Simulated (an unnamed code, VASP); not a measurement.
# TiS2 in two plane-wave programs

Aim: how closely do two programs agree when they are given the same cell, functional and k mesh? The cell is taken from a series of runs on this material, whose earlier steps may have relaxed, scaled, displaced or heated it; both programs get it as it stands.

Program: the unnamed code. Level of theory: plane waves, with VASP 6.6.1 beside it; PBE with D3(BJ). Results are calculated unless marked as measured.

## (1) The starting structure

Symmetry: P-3m1, No. 164, trigonal system. The conventional cell has a = 3.331 Å, b = 3.331 Å, c = 5.396 Å, α = 90.00°, β = 90.00°, γ = 120.00°. Nearest to S lie 3 Ti at 2.40 Å. Nearest to Ti lie 6 S at 2.40 Å. Farther neighbours and most contacts between anions are not listed.

## (2) the unnamed code: zone-centre phonons, PBE with D3(BJ)

The unnamed code runs on its PAW soft_1 files.

Second derivatives magnify differences that forces hide, and they need a tight electronic threshold.

input.yaml

```yaml
crystal:
  lattice:
    - [3.3311316359, 0.0, 0.0]
    - [-1.665565818, 2.88484462, 0.0]
    - [0.0, 0.0, 5.3963090264]
  atoms:
    - { symbol: S, position: [0.3333333333, 0.6666666667, 0.2654439117] }
    - { symbol: S, position: [0.6666666667, 0.3333333333, 0.7345560883] }
    - { symbol: Ti, position: [0.0, 0.0, 0.0] }
kpoints:
  mp_grid: { grid: [15, 15, 8] }
hamiltonian:
  xc: pbe
  dispersion: d3bj
  pseudopotentials: { kind: paw, paw: { folder: soft_1 } }
scf:
  occupations: { method: methfessel_paxton, width: 0.2 }
output:
  eigenvalues: true
phonons:
  method: dfpt
```

The run is started by

```bash
$ dft run input.yaml --threads 4 --pin off --max-ram 10240MiB --backend cpu --events-out ev --progress --plain --runs-dir out
```

Numbers of over 12 decimals in the logs are rounded to 6 here.

Log:

```text
Engine: dft, x86_64-unknown-linux-gnu
Pseudopotentials: kind: paw
Pseudopotential: S, paw, valence charge 6, recommended cutoff 420 eV (normal), soft_1/S.paw
Pseudopotential: Ti, paw, valence charge 12, recommended cutoff 420 eV (normal), soft_1/Ti.paw
Functional definition: PBE
  parameter kappa = 0.804
  parameter beta = 0.066725
  exchange = pbe_x(kappa = kappa, mu = beta*pi^2/3)
  correlation = pbe_c(beta = beta)
Crystal: 3 atoms, lattice volume = 51.857 Å³
Basis set: ecut = 420 eV, 1015 PW (Γ), exchange–correlation on 48×48×80 points (8 copies of the dense FFT grid, shifted against one another)
Bands: 16, of which v1, the nominal top of the filled ones, is band 12 counted from 1 (11 counted from 0)
Symmetry: 12 space group operations
k-points: 488 of 1800 (irreducible under 2 space group operations, time reversal used)
Non-local potential: S, projectors of the file, l = 0: 2, l = 1: 2, l = 2: 1
Non-local potential: Ti, projectors of the file, l = 0: 3, l = 1: 2, l = 2: 3, l = 3: 1
PAW form: soft (Blöchl's): semilocal exchange-correlation on the pseudo side does not see the compensation charge
PAW one-centre angular grid: S, 110 points (default); XC on 64 Gauss nodes
PAW one-centre angular grid: Ti, 590 points (default); XC on 64 Gauss nodes
Initial density: superposition of atomic densities (chi_scale 0.1, normalization cell, long waves kept (reshape's long-wave potential 0.04 eV rms))
Initial wavefunctions: pseudopotential atomic-orbital guess
Functional: x = pbe(κ = 0.804, μ = 0.219515), c = pbe(β = 0.066725)
SCF iter   1: F=—  HF=-4310.747804 eV  |F-HF|=—  |Δ(HF+E_count)|=         —  Δρ=9.90e-2  dr2=1.56e1  ethr=3.10e-3  ⟨swp⟩=5.4  Hψ=41480  notcnv=0
preconditioner: auto → Kerker (q_TF=auto, 2.400 Å⁻¹)  [metal: Δε(μ)=0.003 eV  Ē_g=6.634 eV  σ=0.200 eV  W_gap=0.01  n_scr=10 (ndim 8)  ℏωp=20.6 eV  f_vac=0.000  D(μ)=1.29/eV (n_scr^D=2)]
SCF iter   2: F=—  HF=-4309.532981 eV  |F-HF|=—  |Δ(HF+E_count)|=    1.21e0  S|Δr|=    0.00e0  Δρ=5.12e-2  dr2=5.09e0  ethr=3.10e-3  ⟨swp⟩=2.7  Hψ=14209  notcnv=0  defer=1
SCF iter   3: F=—  HF=-4308.850747 eV  |F-HF|=—  |Δ(HF+E_count)|=   6.82e-1  S|Δr|=    0.00e0  Δρ=1.02e-2  dr2=1.70e-1  ethr=3.10e-3  ⟨swp⟩=3.1  Hψ=13569  notcnv=0  defer=6
SCF iter   4: F=—  HF=-4308.828487 eV  |F-HF|=—  |Δ(HF+E_count)|=   2.23e-2  S|Δr|=    0.00e0  Δρ=3.77e-3  dr2=1.01e-2  ethr=7.08e-4  ⟨swp⟩=1.6  Hψ=11533  notcnv=0
SCF iter   5: F=—  HF=-4308.829516 eV  |F-HF|=—  |Δ(HF+E_count)|=   1.03e-3  S|Δr|=    0.00e0  Δρ=1.47e-3  dr2=1.57e-3  ethr=4.22e-5  ⟨swp⟩=2.1  Hψ=10858  notcnv=0
SCF iter   6: F=—  HF=-4308.829902 eV  |F-HF|=—  |Δ(HF+E_count)|=   3.86e-4  S|Δr|=    0.00e0  Δρ=4.11e-4  dr2=1.19e-4  ethr=6.53e-6  ⟨swp⟩=2.2  Hψ=10798  notcnv=0
SCF iter   7: F=—  HF=-4308.829929 eV  |F-HF|=—  |Δ(HF+E_count)|=   2.75e-5  S|Δr|=    0.00e0  Δρ=8.12e-5  dr2=4.94e-6  ethr=4.95e-7  ⟨swp⟩=2.5  Hψ=13052  notcnv=0
SCF iter   8: F=—  HF=-4308.829935 eV  |F-HF|=—  |Δ(HF+E_count)|=   6.06e-6  S|Δr|=    0.00e0  Δρ=2.05e-5  dr2=2.75e-7  ethr=2.06e-8  ⟨swp⟩=2.1  Hψ=11457  notcnv=0
SCF iter   9: F=—  HF=-4308.829935 eV  |F-HF|=—  |Δ(HF+E_count)|=   1.96e-7  S|Δr|=    0.00e0  Δρ=7.32e-6  dr2=3.87e-8  ethr=1.14e-9  ⟨swp⟩=2.2  Hψ=11575  notcnv=0
SCF iter  10: F=—  HF=-4308.829935 eV  |F-HF|=—  |Δ(HF+E_count)|=   1.02e-9  S|Δr|=    0.00e0  Δρ=7.35e-7  dr2=2.62e-10  ethr=1.61e-10  ⟨swp⟩=2.5  Hψ=11720  notcnv=0
SCF iter  11: F=—  HF=-4308.829935 eV  |F-HF|=—  |Δ(HF+E_count)|=  3.37e-10  S|Δr|=    0.00e0  Δρ=2.08e-7  dr2=2.17e-11  ethr=1.09e-12  ⟨swp⟩=2.4  Hψ=13864  notcnv=0
SCF iter  12: F=-4308.829935 eV  HF=-4308.829935 eV  |F-HF|=9.09e-13  |Δ(HF+E_count)|=  2.46e-11  S|Δr|=    0.00e0  Δρ=4.80e-8  dr2=1.39e-12  ethr=1.00e-12  ⟨swp⟩=7.0  Hψ=36968  notcnv=0
the search or the solves at the SCF's close seem to have found levels that the self-consistency loop had missed (the run counts 16). By its estimate they hold under 1e-12 electrons; where the run keeps them, the occupations were computed again with them
SCF 1 converged in 12 iterations: F = -4308.829935 eV  dr2 = 1.39e-12
  greatest PAW one-centre occupation: 0.999 electrons in one spin orbital (limit 2), on the Ti atom at site 2 (counted from 0), in its partial waves of l = 0
DFPT response loops at Γ: preconditioner auto → Kerker (q_TF=auto, 2.400 Å⁻¹) (partly filled bands, converged f_vac=0.000); β = 1.00, the filter's whole step (`scf.mixing.beta` (0.50) is not read by the response loops under this deck's `scf.mixing.preconditioner`; to damp them name `kerker` or `kerker_dos`, under which they read `scf.mixing.beta`, and type it under 1.00, their step now; both keys bind the ground state too); Broyden in place of MSR1
SCF converged after 12 iterations
Stability not checked: this state was not tested for a lower state beside it, because cold or Methfessel-Paxton smearing, or corrected tetrahedra, fill the levels in a way that the test cannot read (fill_not_monotonic; see scf.lower_state_search)
Free energy (F): -4308.829935 eV
Harris-Foulkes:  -4308.829935 eV  (|F-HF|=9.09e-13)
Internal energy: -4308.831968 eV  (E = F + TS)
E sigma→0 (E₀):  -4308.830443 eV
Entropy (-TS):   0.002033 eV (0.678 meV/atom)
Fermi energy:    9.237124 eV
--- Per-component energies (eV) ---
  E_band       = -181.669325
  E_kinetic    = 493.112523
  E_local      = -1475.351092  (includes V_loc(G=0)·N_el)
  E_nonlocal   = 128.486766
  E_hartree    = 588.077907
  E_xc         = -295.440115
  E_vxc        = -312.884822  (∫ρ·V_xc dr)
  E_paw        = -2258.150847  (= ΣΔE_a)
  E_vpaw       = -191.188440  (= ΣTr[D̂ρ^β])
  E_aug_tail   = -0.000074  (compensation charges beyond the density's cutoff)
  E_ewald      = -1488.283447
  E_disp       = -1.283590  (pairwise vdW)
  E_smearing   = 0.002033  (= −TS)
  E_closure    = 0.000000  (closes the sum)
  Σ components = -4308.829935   (vs F -4308.829935, Δ=0.00e0)
--- Band table (eV; the first three rows and the last of 488) ---
  k-point 0: bands = [... 8 lower, 6.4514, 9.4675, 9.4675, 9.6009, 9.8246, 9.8246, 10.1104, 12.6925]
  k-point 1: bands = [... 8 lower, 6.4637, 9.0248, 9.4121, 9.4121, 9.8209, 9.8209, 10.4431, 12.7747]
  k-point 2: bands = [... 8 lower, 6.4943, 8.0862, 9.2870, 9.2870, 9.8088, 9.8088, 10.7319, 12.9721]
  k-point 487: bands = [... 8 lower, 5.7120, 6.1068, 6.5594, 7.3669, 10.2988, 10.9768, 11.2557, 12.3289]
--- Phonons (Γ-DFPT): 4 representative perturbations + reference, on 488 of 1800 k-points (Σ response iterations 12) ---
  k mesh reduced under 2 symmetry operations, with k and −k counted as one. Each operation leaves every solved perturbation unchanged. A smaller set is not used because it would not reduce the number of displacements times k-points to solve
  ASR residual: 1.750e-5 → 0.000e0 eV/Å²; symmetrization residual: 7.421e-6 eV/Å²
  pairwise dispersion correction: d3bj (s6 = 1.0, s8 = 0.7875, a1 = 0.4289, a2_bohr = 4.4407), with the weights of each atom's references fixed at the reference crystal's, and the forces and stress that the weights' published response gives there kept as a pressure on the atom's counted neighbours (hamiltonian.dispersion)
  ASR residual per site (eV/Å²): 1.75e-5 1.75e-5 6.31e-6
  Γ frequencies (cm⁻¹): 0.00 0.00 0.00 186.20 186.20 247.76 247.76 352.34 394.30
  non-analytic LO–TO correction: not included (Born effective charges unavailable; polar crystals: no LO–TO splitting at Γ)
```

Wall time 40 s (4 threads of Intel Xeon at 2.70GHz, shared host); peak memory 1.4 GiB.

In the SCF lines HF is the Harris–Foulkes energy and dr2 the Hartree energy of the density residual, in eV; the loop may stop once dr2 is under the threshold and the program's other checks hold. Hψ counts applications of the Hamiltonian.

[end of part 1 of 2]

[Lines on the potential files, build, host, timing and source positions are cut from VASP's logs without a mark.]

[Logs are printed without paths, hosts, clocks, repeated set-up lines and the standing remarks that a program may print on its own settings, such as how far it seeks lower states.]

[Hosts, paths, dates, database ids (printed as entryN), source tags and the programs' standing remarks are cut or masked in the printed files.]

[VASP runs that did not converge can be left out without a line of their own.]
